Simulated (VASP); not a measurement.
# BaHg (Pm-3m) in VASP: further runs, part 2 of 2

VASP 6.6.1. Earlier steps stand in the parts before.

### Step 3. Single point, PBEsol

This run uses another cell than the first one, of 32.15 Å³/atom, 1.048 times its volume.

Input file INCAR:

```
SYSTEM = BaHg
ALGO = Normal ; EDIFF = 1E-6
ENCUT = 520 ; GGA = PS
ISIF = 2 ; ISMEAR = -1
LASPH = .TRUE. ; LCHARG = .FALSE.
LREAL = .FALSE. ; LWAVE = .FALSE.
NBANDS = 18 ; NELM = 100
PREC = Accurate ; SIGMA = 0.1
```

Input file KPOINTS:

```
k-points
0
G
  12 12 12
  0 0 0
```

Input file POSCAR:

```
BaHg
1.0
    4.0061655907      0.0000000000      0.0000000000
    0.0000000000      4.0061655907      0.0000000000
    0.0000000000      0.0000000000      4.0061655907
Ba Hg
1 1
Direct
    0.0000000000      0.0000000000      0.0000000000
    0.5000000000      0.5000000000      0.5000000000
```

Potentials or basis: VASP PAW PBE potentials, release 64 (Ba_sv, Hg).

Command:

```sh
> cat potpaw_PBE.64/Ba_sv/POTCAR potpaw_PBE.64/Hg/POTCAR > POTCAR
> mpirun -np 1 vasp_std > vasp.out
```

It took 50 s on 1 thread of Intel Xeon Platinum 8488C (Sapphire Rapids), shared host; peak memory 0.24 GiB.

It converged, with:

```yaml
Free_energy: -3.8114 eV
Pressure: 2.6 GPa
Band_gap_on_the_k_mesh: zero (band 11 reaches 4.05 eV, above the bottom of band 12 at 1.59 eV)
```

Levels at points of the mesh, in eV from the Fermi level:
| k point | band 7 | band 8 | band 9 | band 10 | band 11 | band 12 | band 13 | band 14 | band 15 | band 16 |
| --- | --- | --- | --- | --- | --- | --- | --- | --- | --- | --- |
| (0.00, 0.00, 0.00) | -7.14 | -7.14 | -7.14 | -6.52 | 0.79 | 0.79 | 4.36 | 4.36 | 4.36 | 5.35 |
| (0.50, 0.00, 0.00) | -7.11 | -7.11 | -7.08 | -4.20 | -2.16 | 0.86 | 1.60 | 1.60 | 5.23 | 6.58 |
| (0.50, 0.50, 0.00) | -7.29 | -7.29 | -6.90 | -4.68 | 0.83 | 0.83 | 1.35 | 3.77 | 3.77 | 5.53 |
| (0.50, 0.50, 0.50) | -7.11 | -6.89 | -6.89 | -2.90 | -1.54 | -1.54 | -1.54 | 6.82 | 6.82 | 6.82 |

Caveat: the PAW data sets were made with another functional, which shifts forces and pressure a little; spin-orbit coupling is left out, which moves the levels of the heavy elements.

### Step 4. Single point, PBEsol

This run uses another cell than the first one, of 33.10 Å³/atom, 1.079 times its volume.

Input file INCAR:

```
SYSTEM = BaHg
PREC = Accurate ; ENCUT = 520
EDIFF = 1E-7 ; ISMEAR = -1
SIGMA = 0.1 ; LREAL = .False.
LASPH = .True. ; NELM = 60
ALGO = Normal ; ISIF = 2
LWAVE = .False. ; LCHARG = .False.
GGA = PS ; NBANDS = 18
```

Input file KPOINTS:

```
regular mesh
0
Gamma
  12 12 12
  0 0 0
```

Input file POSCAR:

```
BaHg
1.0
    4.0452642080      0.0000000000      0.0000000000
    0.0000000000      4.0452642080      0.0000000000
    0.0000000000      0.0000000000      4.0452642080
Ba Hg
1 1
Direct
    0.0000000000      0.0000000000      0.0000000000
    0.5000000000      0.5000000000      0.5000000000
```

Command:

```sh
> cat potpaw_PBE.64/Ba_sv/POTCAR potpaw_PBE.64/Hg/POTCAR > POTCAR
> mpirun -np 1 vasp_std > vasp.out
```

Run time: 53 s. Hardware: 1 thread of Intel Xeon Platinum 8488C (Sapphire Rapids), shared host; peak memory 0.23 GiB.

The run converged. Its results:

```
Free energy            : -3.8355 eV
Pressure               : 1.5 GPa
Band gap on the k mesh : zero (band 11 reaches 3.87 eV, above the bottom of band 12 at 1.51 eV)
```

Levels at points of the mesh, in eV from the Fermi level:
| k point | band 9 | band 10 | band 11 | band 12 | band 13 | band 14 |
| --- | --- | --- | --- | --- | --- | --- |
| (0.00, 0.00, 0.00) | -7.09 | -6.44 | 0.80 | 0.80 | 4.25 | 4.25 |
| (0.50, 0.00, 0.00) | -7.03 | -4.22 | -2.12 | 0.89 | 1.60 | 1.60 |
| (0.50, 0.50, 0.00) | -6.87 | -4.62 | 0.78 | 0.78 | 1.31 | 3.69 |
| (0.50, 0.50, 0.50) | -6.86 | -2.92 | -1.45 | -1.45 | -1.45 | 6.59 |

Caveat: the PAW data sets were made with another functional, which shifts forces and pressure a little; spin-orbit coupling is left out, which moves the levels of the heavy elements.

### Step 5. Single point, PBEsol

This run uses another cell than the first one, of 34.22 Å³/atom, 1.115 times its volume.

Input file INCAR:

```
ALGO = Normal ; EDIFF = 1E-7
ENCUT = 520 ; GGA = PS
ISIF = 2 ; ISMEAR = -1
LASPH = T ; LCHARG = T
LELF = T ; LREAL = F
LVHAR = T ; LWAVE = F
NBANDS = 18 ; NELM = 80
PREC = Accurate ; SIGMA = 0.1
```

Input file KPOINTS:

```
k-points
0
Gamma
  12 12 12
```

Input file POSCAR:

```
BaHg
1.0
    4.0904542651      0.0000000000      0.0000000000
    0.0000000000      4.0904542651      0.0000000000
    0.0000000000      0.0000000000      4.0904542651
Ba Hg
1 1
Direct
    0.0000000000      0.0000000000      0.0000000000
    0.5000000000      0.5000000000      0.5000000000
```

Potentials or basis: VASP PAW PBE potentials, release 64 (Ba_sv, Hg).

Command:

```sh
> cat potpaw_PBE.64/Ba_sv/POTCAR potpaw_PBE.64/Hg/POTCAR > POTCAR
> mpirun -np 1 vasp_std > vasp.out
```

OUTCAR:

```text
EDIFF = 1E-7
   ENCUT = 520
   GGA = PS
   ISIF = 2
   ISMEAR = -1
   LASPH = T
   LREAL = F
   NELM = 80
   PREC = Accurate

 ion  position               nearest neighbor table
   1  0.000  0.000  0.000-   2 3.54   2 3.54   2 3.54   2 3.54   2 3.54   2 3.54   2 3.54   2 3.54

   2  0.500  0.500  0.500-   1 3.54   1 3.54   1 3.54   1 3.54   1 3.54   1 3.54   1 3.54   1 3.54

  LATTYP: Found a simple cubic cell.
 ALAT       =     4.0904542651

  Lattice vectors:

 A1 = (   4.0904542651,   0.0000000000,   0.0000000000)
 A2 = (   0.0000000000,   4.0904542651,   0.0000000000)
 A3 = (   0.0000000000,   0.0000000000,   4.0904542651)

Analysis of symmetry for initial positions (statically):
=====================================================================
 Subroutine PRICEL returns:
 Original cell was already a primitive cell.

 Routine SETGRP: Setting up the symmetry group for a
 simple cubic supercell.

[... 160 lines left out ...]
  ---------------------------------------------------
  free energy    TOTEN  =        -3.84857321 eV

  energy without entropy =       -3.80025894  energy(sigma->0) =       -3.82441607

 E-fermi :   2.7861     XC(G=0):  -9.5019

 val. band max:        2.7821948369   @ k =   0.2500   0.1667   0.0000
 cond. band min:       2.8002162412   @ k =   0.5000   0.4167   0.1667
 fundamental gap:      0.0180214043
 Fermi energy:         2.7861055220

 k-point     1 :       0.0000    0.0000    0.0000
  band No.  band energies     occupation
      1     -25.5134      2.00000
      2     -10.4931      2.00000
      3     -10.4931      2.00000
      4     -10.4931      2.00000
      5      -4.5198      2.00000
      6      -4.5198      2.00000
[... 481 lines left out ...]
      5      -4.4259      2.00000
      6      -4.4035      2.00000
[... 10 lines left out ...]
     17       8.3856      0.00000
     18       9.6657      0.00000

 [... further k-points ...]

------------------------ aborting loop because EDIFF is reached ----------------------------------------

  FORCE on cell =-STRESS in cart. coord.  units (eV):
  Direction    XX          YY          ZZ          XY          YZ          ZX
  --------------------------------------------------------------------------------------
  -------------------------------------------------------------------------------------
  Total        0.1598712      0.1598712      0.1598712      0.0000000      0.0000000      0.0000000
  in kB        3.7425368      3.7425368      3.7425368      0.0000000      0.0000000      0.0000000
  external PRESSURE =       3.7425368 kB  Pullay stress =       0.0000000 kB

 VOLUME and BASIS-vectors are now :
 -----------------------------------------------------------------------------
  energy-cutoff  :      520.00
  volume of cell :       68.44
      direct lattice vectors                 reciprocal lattice vectors
     4.090454265  0.000000000  0.000000000     0.244471625  0.000000000  0.000000000
     0.000000000  4.090454265  0.000000000     0.000000000  0.244471625  0.000000000
     0.000000000  0.000000000  4.090454265     0.000000000  0.000000000  0.244471625

 POSITION                                       TOTAL-FORCE (eV/Angst)
 -----------------------------------------------------------------------------------
      0.00000      0.00000      0.00000         0.000000      0.000000      0.000000
      2.04523      2.04523      2.04523         0.000000      0.000000      0.000000
 -----------------------------------------------------------------------------------
    total drift:                                0.000000      0.000000      0.000000

  FREE ENERGIE OF THE ION-ELECTRON SYSTEM (eV)
  ---------------------------------------------------
  free  energy   TOTEN  =        -3.8485732122 eV

  energy  without entropy=       -3.8002589376  energy(sigma->0) =       -3.82441607
```

Wall time 51 s (1 thread of Intel Xeon Platinum 8488C (Sapphire Rapids), shared host); peak memory 0.24 GiB.

What came out:

```yaml
Free_energy: -3.8486 eV
Pressure: 0.4 GPa
Band_gap_on_the_k_mesh: zero (band 11 reaches 3.67 eV, above the bottom of band 12 at 1.42 eV)
```

Caveat: the PAW data sets were made with another functional, which shifts forces and pressure a little; spin-orbit coupling is left out, which moves the levels of the heavy elements.

### Step 6. Overview

```tsv
cell	gap on the mesh (eV)	pressure (GPa)
a = 3.944 Å, 2 atoms	none	4.6
a = 4.006 Å, 2 atoms	none	2.6
a = 4.045 Å, 2 atoms	none	1.5
a = 4.090 Å, 2 atoms	none	0.4
```

Alike in all rows: task single point; level PBEsol; potentials or basis VASP PAW PBE potentials, release 64 (Ba_sv, Hg); no spin polarisation; k mesh 12 × 12 × 12; cutoff (eV) 520; smearing fermi-dirac 0.1 eV.

Caveats: the PAW data sets were made with another functional, which shifts forces and pressure a little; spin-orbit coupling is left out, which moves the levels of the heavy elements.

Total energies depend on the potentials used, so only differences within one code and one set of settings carry meaning.
